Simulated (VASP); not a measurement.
# ZnPt3 (Pm-3m) in VASP: further runs

The runs below take ZnPt3 through single point, with PBEsol.

Everything below comes from runs of VASP 6.6.1. Logs are shortened: lines on timing, memory, paths and dates and some standing lists are left out, and cuts for length are marked.

**1. The cell of the first run**

The structure is cubic, space group Pm-3m (No. 221). Conventional cell: a = 3.840 Å, b = 3.840 Å, c = 3.840 Å, α = 90.00°, β = 90.00°, γ = 90.00°. Within 3.6 Å of Zn (site symmetry m-3m) lie 12 Pt at 2.72 Å. Pt (site symmetry 4/mmm) has 4 Zn at 2.72 Å and 8 Pt at 2.72 Å within 3.6 Å.

**2. Single point, PBEsol (volume 14.154 Å^3 an atom, c/a of the conventional cell 1.0000)**

The input, INCAR:

```
SYSTEM = ZnPt3
PREC = Accurate ; ENCUT = 520
EDIFF = 1E-7 ; ISMEAR = 0
SIGMA = 0.15 ; LREAL = .FALSE.
LASPH = .TRUE. ; NELM = 80
ALGO = Fast ; ISIF = 2
LWAVE = .FALSE. ; LCHARG = .FALSE.
GGA = PS ; NBANDS = 29
```

The input, KPOINTS:

```
regular mesh
0
G
  12 12 12
  0 0 0
```

The input, POSCAR:

```
ZnPt3
1.0
    3.8398394030      0.0000000000      0.0000000000
    0.0000000000      3.8398394030      0.0000000000
    0.0000000000      0.0000000000      3.8398394030
Zn Pt
1 3
Direct
    0.0000000000      0.0000000000      0.0000000000
    0.0000000000      0.5000000000      0.5000000000
    0.5000000000      0.0000000000      0.5000000000
    0.5000000000      0.5000000000      0.0000000000
```

Potentials or basis: VASP PAW PBE potentials, release 64 (Zn, Pt).

Launch:

```console
$ cat potpaw_PBE.64/Zn/POTCAR potpaw_PBE.64/Pt/POTCAR > POTCAR
$ mpirun -np 1 vasp_std > vasp.out
```

OUTCAR:

```text
SYSTEM = ZnPt3
   PREC = Accurate
   ENCUT = 520
   EDIFF = 1E-7
   ISMEAR = 0
   LREAL = .FALSE.
   LASPH = .TRUE.
   NELM = 80
   ISIF = 2
   GGA = PS

 ion  position               nearest neighbor table
   1  0.000  0.000  0.000-   2 2.72   3 2.72   4 2.72   2 2.72   3 2.72   2 2.72   4 2.72   2 2.72
                             3 2.72   4 2.72   3 2.72   4 2.72
   2  0.000  0.500  0.500-   1 2.72   3 2.72   4 2.72   1 2.72   4 2.72   1 2.72   3 2.72   1 2.72
                             3 2.72   4 2.72   4 2.72   3 2.72
   3  0.500  0.000  0.500-   1 2.72   2 2.72   4 2.72   1 2.72   4 2.72   2 2.72   4 2.72   4 2.72
                             1 2.72   2 2.72   1 2.72   2 2.72
   4  0.500  0.500  0.000-   1 2.72   2 2.72   3 2.72   2 2.72   3 2.72   1 2.72   3 2.72   3 2.72
                             1 2.72   2 2.72   2 2.72   1 2.72

  LATTYP: Found a simple cubic cell.
 ALAT       =     3.8398394030

  Lattice vectors:

 A1 = (   3.8398394030,   0.0000000000,   0.0000000000)
 A2 = (   0.0000000000,   3.8398394030,   0.0000000000)
 A3 = (   0.0000000000,   0.0000000000,   3.8398394030)

Analysis of symmetry for initial positions (statically):
=====================================================================
 Subroutine PRICEL returns:
 Original cell was already a primitive cell.

 Routine SETGRP: Setting up the symmetry group for a
 simple cubic supercell.

 Subroutine GETGRP returns: Found 48 space group operations
 (whereof 48 operations were pure point group operations)
 out of a pool of 48 trial point group operations.

The static configuration has the point symmetry O_h .

Analysis of symmetry for dynamics (positions and initial velocities):
=====================================================================
 Subroutine PRICEL returns:
 Original cell was already a primitive cell.

 Routine SETGRP: Setting up the symmetry group for a
 simple cubic supercell.

 Subroutine GETGRP returns: Found 48 space group operations
 (whereof 48 operations were pure point group operations)
 out of a pool of 48 trial point group operations.

The dynamic configuration has the point symmetry O_h .

 Subroutine INISYM returns: Found 48 space group operations
 (whereof 48 operations are pure point group operations),
 and found     1 'primitive' translations

----------------------------------------------------------------------------------------

                                     Primitive cell

  volume of cell :      56.6160

  direct lattice vectors                    reciprocal lattice vectors
     3.839839403  0.000000000  0.000000000     0.260427558  0.000000000  0.000000000
     0.000000000  3.839839403  0.000000000     0.000000000  0.260427558  0.000000000
     0.000000000  0.000000000  3.839839403     0.000000000  0.000000000  0.260427558

  length of vectors
     3.839839403  3.839839403  3.839839403     0.260427558  0.260427558  0.260427558

  position of ions in fractional coordinates (direct lattice)
     0.000000000  0.000000000  0.000000000
     0.000000000  0.500000000  0.500000000
     0.500000000  0.000000000  0.500000000
     0.500000000  0.500000000  0.000000000

  ion indices of the primitive-cell ions
   primitive index   ion index
                 1           1
                 2           2
                 3           3
                 4           4

----------------------------------------------------------------------------------------

 KPOINTS: regular mesh

Automatic generation of k-mesh.
 Grid dimensions read from file:
 generate k-points for:   12   12   12

 Generating k-lattice:

  Cartesian coordinates                     Fractional coordinates (reciprocal lattice)
     0.021702297  0.000000000  0.000000000     0.083333333  0.000000000  0.000000000
     0.000000000  0.021702297  0.000000000     0.000000000  0.083333333  0.000000000
     0.000000000  0.000000000  0.021702297     0.000000000  0.000000000  0.083333333

  Length of vectors
     0.021702297  0.021702297  0.021702297

  Shift w.r.t. Gamma in fractional coordinates (k-lattice)
     0.000000000  0.000000000  0.000000000

 Subroutine IBZKPT returns following result:
 ===========================================

 Found     84 irreducible k-points:

 Following reciprocal coordinates:
            Coordinates               Weight
  0.000000  0.000000  0.000000      1.000000
  0.083333  0.000000  0.000000      6.000000
  0.166667  0.000000  0.000000      6.000000
  0.250000  0.000000  0.000000      6.000000
  0.333333  0.000000  0.000000      6.000000
  0.416667  0.000000  0.000000      6.000000
[... 16 lines left out ...]
  0.333333  0.333333  0.000000     12.000000
  0.416667  0.333333  0.000000     24.000000
 [... further k-points ...]
   k-points           NKPTS =     84   k-points in BZ     NKDIM =     84   number of bands    NBANDS=     29
   number of dos      NEDOS =    301   number of ions     NIONS =      4
   total plane-waves  NPLWV =  27000
   dimension x,y,z NGX =    30 NGY =   30 NGZ =   30
   dimension x,y,z NGXF=    60 NGYF=   60 NGZF=   60
   ions per type =               1   3
   NGX,Y,Z   is equivalent  to a cutoff of  12.99, 12.99, 12.99 a.u.
   NGXF,Y,Z  is equivalent  to a cutoff of  25.98, 25.98, 25.98 a.u.
 SYSTEM =  ZnPt3
   PREC   = accura    normal or accurate (medium, high low for compatibility)
   ISTART =      0    job   : 0-new  1-cont  2-samecut
   ICHARG =      2    charge: 1-file 2-atom 10-const
   ISPIN  =      1    spin polarized calculation?
   LNONCOLLINEAR =      F non collinear calculations
   LSORBIT =      F    spin-orbit coupling
   LASPH  =      T    aspherical Exc in radial PAW
   ENCUT  =  520.0 eV  38.22 Ry    6.18 a.u.   7.14  7.14  7.14*2*pi/ulx,y,z
   NELM   =     80;   NELMIN=  2; NELMDL= -5     # of ELM steps
   EDIFF  = 0.1E-06   stopping-criterion for ELM
   LREAL  =      F    real-space projection
   EDIFFG = 0.1E-05   stopping-criterion for IOM
   NSW    =      0    number of steps for IOM
   IBRION =     -1    ionic relax: 0-MD 1-quasi-New 2-CG
   NFREE  =      0    steps in history (QN), initial steepest desc. (CG)
   ISIF   =      2    stress and relaxation
   ISYM   =      2    0-nonsym 1-usesym 2-fastsym
   POTIM  = 0.5000    time-step for ionic-motion
   TEBEG  =    0.0;   TEEND  =   0.0 temperature during run
   PSTRESS=    0.0 pullay stress
   NELECT =      42.0000    total number of electrons
   NUPDOWN=      -1.0000    fix difference up-down
   EMIN   =  10.00;   EMAX   =-10.00  energy-range for DOS
   EFERMI =   0.00;   METHOD = LEGACY
   ISMEAR =     0;   SIGMA  =   0.15  broadening in eV -4-tet -1-fermi 0-gaus
   EFERMI_NEDOS =   21; number of points for ismear=-14 and -15
   IALGO  =     68    algorithm
   IMIX   =      4    mixing-type and parameters
     AMIX     =   0.40;   BMIX     =  1.00
     AMIX_MAG =   1.60;   BMIX_MAG =  1.00
  volume/ion in A,a.u.               =      14.15        95.52
  Fermi-wavevector in a.u.,A,eV,Ry     =   1.481989  2.800552 29.882343  2.196290
  Thomas-Fermi vector in A             =   2.595830
   LORBIT       =      0    0 simple, 1 ext, 2 COOP (PROOUT), +10 PAW based schemes
   GGA     = PS    functional components
   LHFCALC =     F    Hartree Fock is set to
   AEXX    =    0.0000 exact exchange contribution
   IVDW    =     0    specifies the selected vdW correction
   LEPSILON=     F    determine dielectric tensor
   LRPA    =     F    only Hartree local field effects (RPA)
 non-spin polarized calculation
 RMM-DIIS sequential band-by-band and
 Gauss-broadening in eV      SIGMA  =   0.15
  energy-cutoff  :      520.00
  volume of cell :       56.62
 maximum number of plane-waves:      1568
 NGX is ok and might be reduce to    30
   NGX = 15   NGY = 15   NGZ = 15

 number of electron      41.9999972 magnetization

 Free energy of the ion-electron system (eV)
  ---------------------------------------------------
  ext. energy  EPLUGINS =         0.00000000
  ---------------------------------------------------
  free energy    TOTEN  =       -23.73835239 eV

  energy without entropy =      -23.70146705  energy(sigma->0) =      -23.71990972

 E-fermi :   9.7286     XC(G=0): -13.5443

 val. band max:        9.7247017346   @ k =   0.1667   0.0000   0.0000
 cond. band min:       9.7356798261   @ k =   0.3333   0.2500   0.0000
 fundamental gap:      0.0109780915
 Fermi energy:         9.7286213754

 k-point     1 :       0.0000    0.0000    0.0000
  band No.  band energies     occupation
      1      -0.9013      2.00000
      2       2.0507      2.00000
      3       2.0507      2.00000
      4       2.1618      2.00000
      5       2.3194      2.00000
      6       2.3194      2.00000
[... 21 lines left out ...]
     28      19.7915      0.00000
     29      19.7915      0.00000

 k-point     2 :       0.0833    0.0000    0.0000
  band No.  band energies     occupation
      1      -0.8086      2.00000
      2       2.0767      2.00000
      3       2.0891      2.00000
      4       2.2252      2.00000
      5       2.3394      2.00000
      6       2.3502      2.00000
[... 21 lines left out ...]
     28      19.8764      0.00000
     29      19.8769      0.00000

 k-point     3 :       0.1667    0.0000    0.0000
  band No.  band energies     occupation
      1      -0.5347      2.00000
      2       2.1445      2.00000
      3       2.1943      2.00000
      4       2.3960      2.00000
      5       2.4123      2.00000
      6       2.4383      2.00000
[... 21 lines left out ...]
     28      19.9546      0.00000
     29      19.9546      0.00000

 k-point     4 :       0.2500    0.0000    0.0000
  band No.  band energies     occupation
      1      -0.0924      2.00000
      2       2.2301      2.00000
      3       2.3375      2.00000
      4       2.4785      2.00000
      5       2.5694      2.00000
      6       2.5694      2.00000
[... 21 lines left out ...]
     28      19.6592      0.00000
     29      20.3089      0.00000

 k-point     5 :       0.3333    0.0000    0.0000
  band No.  band energies     occupation
      1       0.4911      2.00000
      2       2.2850      2.00000
      3       2.4790      2.00000
      4       2.5688      2.00000
      5       2.7167      2.00000
      6       2.7167      2.00000
[... 21 lines left out ...]
     28      18.9463      0.00000
     29      20.0083      0.00000
[... 510 lines left out ...]
     28      19.6332      0.00000
     29      21.3910      0.00000

 k-point    22 :       0.5000    0.2500    0.0000
  band No.  band energies     occupation
      1       2.2834      2.00000
      2       2.3395      2.00000
      3       2.7602      2.00000
      4       2.7616      2.00000
      5       2.8776      2.00000
      6       2.9083      2.00000
[... 21 lines left out ...]
     28      19.6430      0.00000
     29      21.7137      0.00000

 k-point    23 :       0.3333    0.3333    0.0000
  band No.  band energies     occupation
      1       1.6285      2.00000
      2       2.6149      2.00000
      3       2.7624      2.00000
      4       2.7892      2.00000
      5       2.8191      2.00000
      6       2.8654      2.00000
[... 21 lines left out ...]
     28      20.4525      0.00000
     29      21.1782      0.00000

 k-point    24 :       0.4167    0.3333    0.0000
  band No.  band energies     occupation
      1       2.1424      2.00000
      2       2.6665      2.00000
      3       2.8020      2.00000
      4       2.8496      2.00000
      5       2.8579      2.00000
      6       2.9354      2.00000
[... 21 lines left out ...]
     28      20.2655      0.00000
     29      20.8627      0.00000

 [... further k-points ...]

------------------------ aborting loop because EDIFF is reached ----------------------------------------

  FORCE on cell =-STRESS in cart. coord.  units (eV):
  Direction    XX          YY          ZZ          XY          YZ          ZX
  --------------------------------------------------------------------------------------
  -------------------------------------------------------------------------------------
  Total        2.5624748      2.5624748      2.5624748      0.0000000     -0.0000000     -0.0000000
  in kB       72.5155252     72.5155252     72.5155252      0.0000000     -0.0000000     -0.0000000
  external PRESSURE =      72.5155252 kB  Pullay stress =       0.0000000 kB

 VOLUME and BASIS-vectors are now :
 -----------------------------------------------------------------------------
  energy-cutoff  :      520.00
  volume of cell :       56.62
      direct lattice vectors                 reciprocal lattice vectors
     3.839839403  0.000000000  0.000000000     0.260427558  0.000000000  0.000000000
     0.000000000  3.839839403  0.000000000     0.000000000  0.260427558  0.000000000
     0.000000000  0.000000000  3.839839403     0.000000000  0.000000000  0.260427558

 POSITION                                       TOTAL-FORCE (eV/Angst)
 -----------------------------------------------------------------------------------
      0.00000      0.00000      0.00000         0.000000      0.000000      0.000000
      0.00000      1.91992      1.91992         0.000000      0.000000      0.000000
      1.91992      0.00000      1.91992         0.000000      0.000000      0.000000
      1.91992      1.91992      0.00000         0.000000      0.000000      0.000000
 -----------------------------------------------------------------------------------
    total drift:                                0.000000      0.000000     -0.000000

  FREE ENERGIE OF THE ION-ELECTRON SYSTEM (eV)
  ---------------------------------------------------
  free  energy   TOTEN  =       -23.7383523868 eV

  energy  without entropy=      -23.7014670520  energy(sigma->0) =      -23.71990972
```

Run time: 2.7 min. Hardware: 1 thread of Oxide Virtual Turin-like, shared host; peak memory 0.22 GiB.

What came out:

```yaml
Free_energy: -23.7384 eV
Pressure: 7.3 GPa
Band_gap_on_the_k_mesh: zero (band 21 reaches 10.56 eV, above the bottom of band 22 at 9.29 eV)
```

Levels at points of the mesh, in eV from the Fermi level:
| k point | band 17 | band 18 | band 19 | band 20 | band 21 | band 22 | band 23 | band 24 | band 25 | band 26 |
| --- | --- | --- | --- | --- | --- | --- | --- | --- | --- | --- |
| (0.00, 0.00, 0.00) | -0.71 | 0.34 | 0.83 | 0.83 | 0.83 | 1.05 | 1.05 | 1.05 | 7.27 | 8.52 |
| (0.50, 0.00, 0.00) | -2.35 | -2.06 | -2.06 | -1.84 | -0.61 | 0.83 | 5.29 | 7.16 | 7.16 | 7.19 |
| (0.50, 0.50, 0.00) | -2.54 | -2.52 | -1.67 | -1.40 | -1.37 | 0.09 | 2.11 | 2.11 | 8.31 | 10.60 |
| (0.50, 0.50, 0.50) | -1.36 | -1.36 | -1.31 | -1.31 | -0.45 | 0.35 | 0.35 | 0.35 | 4.64 | 5.35 |

Caveat: the PAW data sets were made with another functional, which shifts forces and pressure a little; spin-orbit coupling is left out, which moves the levels of the heavy elements.

(Continued in part 2 of 2.)
